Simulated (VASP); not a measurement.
# K2TeBr6 (Fm-3m) in VASP: further runs

Runs on K2TeBr6. Level: r2SCAN. Tasks: single point.

Program: VASP 6.6.1. These are calculated values, not measurements. Logs are shortened: lines on timing, memory, paths and dates and some standing lists are left out, and cuts for length are marked.

### 1 The cell of the first run

Symmetry: Fm-3m, No. 225, cubic system. The conventional cell has a = 10.762 Å, b = 10.762 Å, c = 10.762 Å, α = 90.00°, β = 90.00°, γ = 90.00°. K (site symmetry -43m) has 12 Br at 3.81 Å and 4 Te at 4.66 Å within 5.0 Å. Within 3.6 Å of Te (site symmetry m-3m) lie 6 Br at 2.71 Å. Br (site symmetry 4mm) has 1 Te at 2.71 Å within 3.6 Å.

### 2 Single point, r2SCAN

Input file POSCAR:

```
K2TeBr6
1.0
    0.0000000000      5.3811711215      5.3811711215
    5.3811711215      0.0000000000      5.3811711215
    5.3811711215      5.3811711215      0.0000000000
K Te Br
2 1 6
Direct
    0.2500000000      0.2500000000      0.2500000000
    0.7500000000      0.7500000000      0.7500000000
    0.0000000000      0.0000000000      0.0000000000
    0.7483664992      0.2516335008      0.2516335008
    0.2516335008      0.7483664992      0.2516335008
    0.2516335008      0.7483664992      0.7483664992
    0.7483664992      0.2516335008      0.7483664992
    0.2516335008      0.2516335008      0.7483664992
    0.7483664992      0.7483664992      0.2516335008
```

Input file INCAR.step1:

```
SYSTEM = K2TeBr6
PREC     = Accurate       ! precision mode
ENCUT    = 520            ! plane-wave cutoff, eV
ISMEAR   = -1             ! smearing method
SIGMA    = 0.02           ! smearing width, eV
LREAL    = .FALSE.        ! projectors in reciprocal space
LASPH    = .TRUE.         ! aspherical terms in the spheres
NELM     = 80             ! most SCF steps
NBANDS   = 43             ! bands
GGA      = PE             ! functional
ALGO     = Normal         ! electronic algorithm
EDIFF    = 1E-4           ! SCF threshold, eV
LWAVE    = .TRUE.         ! write WAVECAR
LCHARG   = .FALSE.        ! write CHGCAR
```

Input file INCAR.step2:

```
SYSTEM = K2TeBr6
PREC     = Accurate       ! precision mode
ENCUT    = 520            ! plane-wave cutoff, eV
EDIFF    = 1E-6           ! SCF threshold, eV
ISMEAR   = -1             ! smearing method
SIGMA    = 0.02           ! smearing width, eV
LREAL    = .FALSE.        ! projectors in reciprocal space
LASPH    = .TRUE.         ! aspherical terms in the spheres
NELM     = 80             ! most SCF steps
ALGO     = Normal         ! electronic algorithm
ISIF     = 2              ! what is computed and relaxed
LWAVE    = .FALSE.        ! write WAVECAR
LCHARG   = .FALSE.        ! write CHGCAR
METAGGA  = R2SCAN         ! meta-GGA
LMIXTAU  = .TRUE.       
NBANDS   = 43             ! bands
ISTART   = 1
```

Input file KPOINTS:

```
Automatic mesh
0
G
  4 4 4
  0 0 0
```

Potentials or basis: VASP PAW PBE potentials, release 64 (K_sv, Te, Br).

Launch:

```bash
> cat potpaw_PBE.64/K_sv/POTCAR potpaw_PBE.64/Te/POTCAR potpaw_PBE.64/Br/POTCAR > POTCAR
> cp INCAR.step1 INCAR
> mpirun -np 1 vasp_std > vasp.out
> cp INCAR.step2 INCAR
> mpirun -np 1 vasp_std > vasp.out
```

OUTCAR:

```text
SYSTEM = K2TeBr6
   PREC = Accurate
   ENCUT = 520
   EDIFF = 1E-6
   ISMEAR = -1
   LREAL = .FALSE.
   LASPH = .TRUE.
   NELM = 80
   ISIF = 2
   METAGGA = R2SCAN
   ISTART = 1

 ion  position               nearest neighbor table
   1  0.250  0.250  0.250-
   2  0.750  0.750  0.750-
   3  0.000  0.000  0.000-   4 2.71   5 2.71   6 2.71   7 2.71   8 2.71   9 2.71
   4  0.748  0.252  0.252-   3 2.71
   5  0.252  0.748  0.252-   3 2.71
   6  0.252  0.748  0.748-   3 2.71
   7  0.748  0.252  0.748-   3 2.71
   8  0.252  0.252  0.748-   3 2.71
   9  0.748  0.748  0.252-   3 2.71

  LATTYP: Found a face centered cubic cell.
 ALAT       =    10.7623422430

  Lattice vectors:

 A1 = (   0.0000000000,   5.3811711215,   5.3811711215)
 A2 = (   5.3811711215,   0.0000000000,   5.3811711215)
 A3 = (   5.3811711215,   5.3811711215,   0.0000000000)

Analysis of symmetry for initial positions (statically):
=====================================================================
 Subroutine PRICEL returns:
 Original cell was already a primitive cell.

 Routine SETGRP: Setting up the symmetry group for a
 face centered cubic supercell.

 Subroutine GETGRP returns: Found 48 space group operations
 (whereof 48 operations were pure point group operations)
 out of a pool of 48 trial point group operations.

The static configuration has the point symmetry O_h .

Analysis of symmetry for dynamics (positions and initial velocities):
=====================================================================
 Subroutine PRICEL returns:
 Original cell was already a primitive cell.

 Routine SETGRP: Setting up the symmetry group for a
 face centered cubic supercell.

 Subroutine GETGRP returns: Found 48 space group operations
 (whereof 48 operations were pure point group operations)
 out of a pool of 48 trial point group operations.

The dynamic configuration has the point symmetry O_h .

 Subroutine INISYM returns: Found 48 space group operations
 (whereof 48 operations are pure point group operations),
 and found     1 'primitive' translations

----------------------------------------------------------------------------------------

                                     Primitive cell

  volume of cell :     311.6452

  direct lattice vectors                    reciprocal lattice vectors
     0.000000000  5.381171122  5.381171122    -0.092916577  0.092916577  0.092916577
     5.381171122  0.000000000  5.381171122     0.092916577 -0.092916577  0.092916577
     5.381171122  5.381171122  0.000000000     0.092916577  0.092916577 -0.092916577

  length of vectors
     7.610125181  7.610125181  7.610125181     0.160936232  0.160936232  0.160936232

  position of ions in fractional coordinates (direct lattice)
     0.250000000  0.250000000  0.250000000
     0.750000000  0.750000000  0.750000000
     0.000000000  0.000000000  0.000000000
     0.748366499  0.251633501  0.251633501
     0.251633501  0.748366499  0.251633501
     0.251633501  0.748366499  0.748366499
     0.748366499  0.251633501  0.748366499
     0.251633501  0.251633501  0.748366499
     0.748366499  0.748366499  0.251633501

  ion indices of the primitive-cell ions
   primitive index   ion index
                 1           1
                 2           2
                 3           3
                 4           4
                 5           5
                 6           6
                 7           7
                 8           8
                 9           9

----------------------------------------------------------------------------------------

 KPOINTS: Automatic mesh

Automatic generation of k-mesh.
 Grid dimensions read from file:
 generate k-points for:    4    4    4

 Generating k-lattice:

  Cartesian coordinates                     Fractional coordinates (reciprocal lattice)
    -0.023229144  0.023229144  0.023229144     0.250000000  0.000000000  0.000000000
     0.023229144 -0.023229144  0.023229144     0.000000000  0.250000000  0.000000000
     0.023229144  0.023229144 -0.023229144     0.000000000  0.000000000  0.250000000

  Length of vectors
     0.040234058  0.040234058  0.040234058

  Shift w.r.t. Gamma in fractional coordinates (k-lattice)
     0.000000000  0.000000000  0.000000000

 Subroutine IBZKPT returns following result:
 ===========================================

 Found      8 irreducible k-points:

 Following reciprocal coordinates:
            Coordinates               Weight
  0.000000  0.000000  0.000000      1.000000
  0.250000  0.000000  0.000000      8.000000
  0.500000  0.000000  0.000000      4.000000
  0.250000  0.250000  0.000000      6.000000
  0.500000  0.250000  0.000000     24.000000
 -0.250000  0.250000  0.000000     12.000000
  0.500000  0.500000  0.000000      3.000000
 -0.250000  0.500000  0.250000      6.000000
   k-points           NKPTS =      8   k-points in BZ     NKDIM =      8   number of bands    NBANDS=     43
   number of dos      NEDOS =    301   number of ions     NIONS =      9
   total plane-waves  NPLWV = 216000
   dimension x,y,z NGX =    60 NGY =   60 NGZ =   60
   dimension x,y,z NGXF=   120 NGYF=  120 NGZF=  120
   ions per type =               2   1   6
   NGX,Y,Z   is equivalent  to a cutoff of  13.11, 13.11, 13.11 a.u.
   NGXF,Y,Z  is equivalent  to a cutoff of  26.21, 26.21, 26.21 a.u.
 SYSTEM =  K2TeBr6
   PREC   = accura    normal or accurate (medium, high low for compatibility)
   ISTART =      1    job   : 0-new  1-cont  2-samecut
   ICHARG =      0    charge: 1-file 2-atom 10-const
   ISPIN  =      1    spin polarized calculation?
   LNONCOLLINEAR =      F non collinear calculations
   LSORBIT =      F    spin-orbit coupling
   LASPH  =      T    aspherical Exc in radial PAW
   ENCUT  =  520.0 eV  38.22 Ry    6.18 a.u.  14.15 14.15 14.15*2*pi/ulx,y,z
   NELM   =     80;   NELMIN=  2; NELMDL=  0     # of ELM steps
   EDIFF  = 0.1E-05   stopping-criterion for ELM
   LREAL  =      F    real-space projection
   EDIFFG = 0.1E-04   stopping-criterion for IOM
   NSW    =      0    number of steps for IOM
   IBRION =     -1    ionic relax: 0-MD 1-quasi-New 2-CG
   NFREE  =      0    steps in history (QN), initial steepest desc. (CG)
   ISIF   =      2    stress and relaxation
   ISYM   =      2    0-nonsym 1-usesym 2-fastsym
   POTIM  = 0.5000    time-step for ionic-motion
   TEBEG  =    0.0;   TEEND  =   0.0 temperature during run
   PSTRESS=    0.0 pullay stress
   NELECT =      66.0000    total number of electrons
   NUPDOWN=      -1.0000    fix difference up-down
   EMIN   =  10.00;   EMAX   =-10.00  energy-range for DOS
   EFERMI =   0.00;   METHOD = LEGACY
   ISMEAR =    -1;   SIGMA  =   0.02  broadening in eV -4-tet -1-fermi 0-gaus
   EFERMI_NEDOS =   21; number of points for ismear=-14 and -15
   IALGO  =     38    algorithm
   IMIX   =      4    mixing-type and parameters
     AMIX     =   0.40;   BMIX     =  1.00
     AMIX_MAG =   1.60;   BMIX_MAG =  1.00
  volume/ion in A,a.u.               =      34.63       233.68
  Fermi-wavevector in a.u.,A,eV,Ry     =   0.975819  1.844031 12.955781  0.952223
  Thomas-Fermi vector in A             =   2.106389
   LORBIT       =      0    0 simple, 1 ext, 2 COOP (PROOUT), +10 PAW based schemes
   METAGGA = R2SCAN    functional components
   LHFCALC =     F    Hartree Fock is set to
   AEXX    =    0.0000 exact exchange contribution
   IVDW    =     0    specifies the selected vdW correction
   LEPSILON=     F    determine dielectric tensor
   LRPA    =     F    only Hartree local field effects (RPA)
 non-spin polarized calculation
  energy-cutoff  :      520.00
  volume of cell :      311.65
 maximum number of plane-waves:      8412
 NGX is ok and might be reduce to    60
   NGX = 29   NGY = 29   NGZ = 29

 number of electron      66.0000005 magnetization

 Free energy of the ion-electron system (eV)
  ---------------------------------------------------
  ext. energy  EPLUGINS =         0.00000000
  ---------------------------------------------------
  free energy    TOTEN  =      -127.26711329 eV

  energy without entropy =     -127.26711329  energy(sigma->0) =     -127.26711329

 E-fermi :   0.5123     XC(G=0):  -8.1566

 val. band max:       -0.0442013876   @ k =  -0.2500   0.5000   0.2500
 cond. band min:       2.0449282989   @ k =   0.5000   0.0000   0.0000
 fundamental gap:      2.0891296866
 Fermi energy:         0.5122809791

 k-point     1 :       0.0000    0.0000    0.0000
  band No.  band energies     occupation
      1     -30.4871      2.00000
      2     -30.4866      2.00000
      3     -15.4100      2.00000
      4     -14.3157      2.00000
      5     -14.3157      2.00000
      6     -14.3157      2.00000
[... 35 lines left out ...]
     42       6.7471      0.00000
     43       6.7471      0.00000

 k-point     2 :       0.2500    0.0000    0.0000
  band No.  band energies     occupation
      1     -30.4870      2.00000
      2     -30.4866      2.00000
      3     -15.3671      2.00000
      4     -14.4090      2.00000
      5     -14.2868      2.00000
      6     -14.2868      2.00000
[... 35 lines left out ...]
     42       7.1656      0.00000
     43       7.1656      0.00000

 k-point     3 :       0.5000    0.0000    0.0000
  band No.  band energies     occupation
      1     -30.4868      2.00000
      2     -30.4868      2.00000
      3     -15.3165      2.00000
      4     -14.5069      2.00000
      5     -14.2441      2.00000
      6     -14.2441      2.00000
[... 183 lines left out ...]
      6     -14.3309      2.00000
[... 35 lines left out ...]
     42       7.8519      0.00000
     43       8.0479      0.00000

 k-point     8 :      -0.2500    0.5000    0.2500
  band No.  band energies     occupation
      1     -30.4868      2.00000
      2     -30.4868      2.00000
      3     -15.2876      2.00000
      4     -14.4202      2.00000
      5     -14.3356      2.00000
      6     -14.3356      2.00000
[... 35 lines left out ...]
     42       7.7121      0.00000
     43       7.8666      0.00000

------------------------ aborting loop because EDIFF is reached ----------------------------------------

  FORCE on cell =-STRESS in cart. coord.  units (eV):
  Direction    XX          YY          ZZ          XY          YZ          ZX
  --------------------------------------------------------------------------------------
  -------------------------------------------------------------------------------------
  Total       -0.0327331     -0.0327331     -0.0327331     -0.0000000     -0.0000000      0.0000000
  in kB       -0.1682817     -0.1682817     -0.1682817     -0.0000000     -0.0000000      0.0000000
  external PRESSURE =      -0.1682817 kB  Pullay stress =       0.0000000 kB

 VOLUME and BASIS-vectors are now :
 -----------------------------------------------------------------------------
  energy-cutoff  :      520.00
  volume of cell :      311.65
      direct lattice vectors                 reciprocal lattice vectors
     0.000000000  5.381171122  5.381171122    -0.092916577  0.092916577  0.092916577
     5.381171122  0.000000000  5.381171122     0.092916577 -0.092916577  0.092916577
     5.381171122  5.381171122  0.000000000     0.092916577  0.092916577 -0.092916577

 POSITION                                       TOTAL-FORCE (eV/Angst)
 -----------------------------------------------------------------------------------
      2.69059      2.69059      2.69059        -0.000000      0.000000     -0.000000
      8.07176      8.07176      8.07176        -0.000000     -0.000000      0.000000
      0.00000      0.00000      0.00000        -0.000000      0.000000     -0.000000
      2.70817      5.38117      5.38117        -0.009364      0.000000      0.000000
      5.38117      2.70817      5.38117        -0.000000     -0.009364      0.000000
      8.05418      5.38117      5.38117         0.009364      0.000000      0.000000
      5.38117      8.05418      5.38117        -0.000000      0.009364      0.000000
      5.38117      5.38117      2.70817        -0.000000      0.000000     -0.009364
      5.38117      5.38117      8.05418        -0.000000      0.000000      0.009364
 -----------------------------------------------------------------------------------
    total drift:                                0.000000      0.000000      0.000000

  FREE ENERGIE OF THE ION-ELECTRON SYSTEM (eV)
  ---------------------------------------------------
  free  energy   TOTEN  =      -127.2671132852 eV

  energy  without entropy=     -127.2671132852  energy(sigma->0) =     -127.26711329
```

It took 9.8 min on 1 thread of Intel Xeon Platinum 8259CL at 2.50GHz (Skylake/Cascade Lake), shared host; peak memory 0.61 GiB.

Results:

- Free energy: -127.2671 eV
- Pressure: 0.0 GPa
- Largest force: 0.009 eV/Å
- Band gap on the k mesh: 2.09 eV (least direct gap 2.38 eV)

Forces in eV/Å, atoms in the order of the input:
```
K    0.000  0.000  0.000
K    0.000  0.000  0.000
Te   0.000  0.000  0.000
Br  -0.009  0.000  0.000
Br   0.000 -0.009  0.000
Br   0.009  0.000  0.000
Br   0.000  0.009  0.000
Br   0.000  0.000 -0.009
Br   0.000  0.000  0.009
```

Levels at points of the mesh, in eV from the valence-band top:
```
           k point  band 30  band 31  band 32  band 33  band 34  band 35  band 36  band 37
(0.00, 0.00, 0.00)    -1.19    -0.53    -0.53    -0.53     2.67     2.67     2.67     4.46
(0.50, 0.00, 0.00)    -0.90    -0.90    -0.90    -0.29     2.09     3.40     3.40     5.97
(0.50, 0.50, 0.00)    -1.24    -1.24    -0.55     0.00     3.01     3.01     3.24     6.43
```

Caveat: the PAW data sets were made with another functional, which shifts forces and pressure a little; spin-orbit coupling is left out, which moves the levels of the heavy elements.

(Continued in part 2 of 2.)
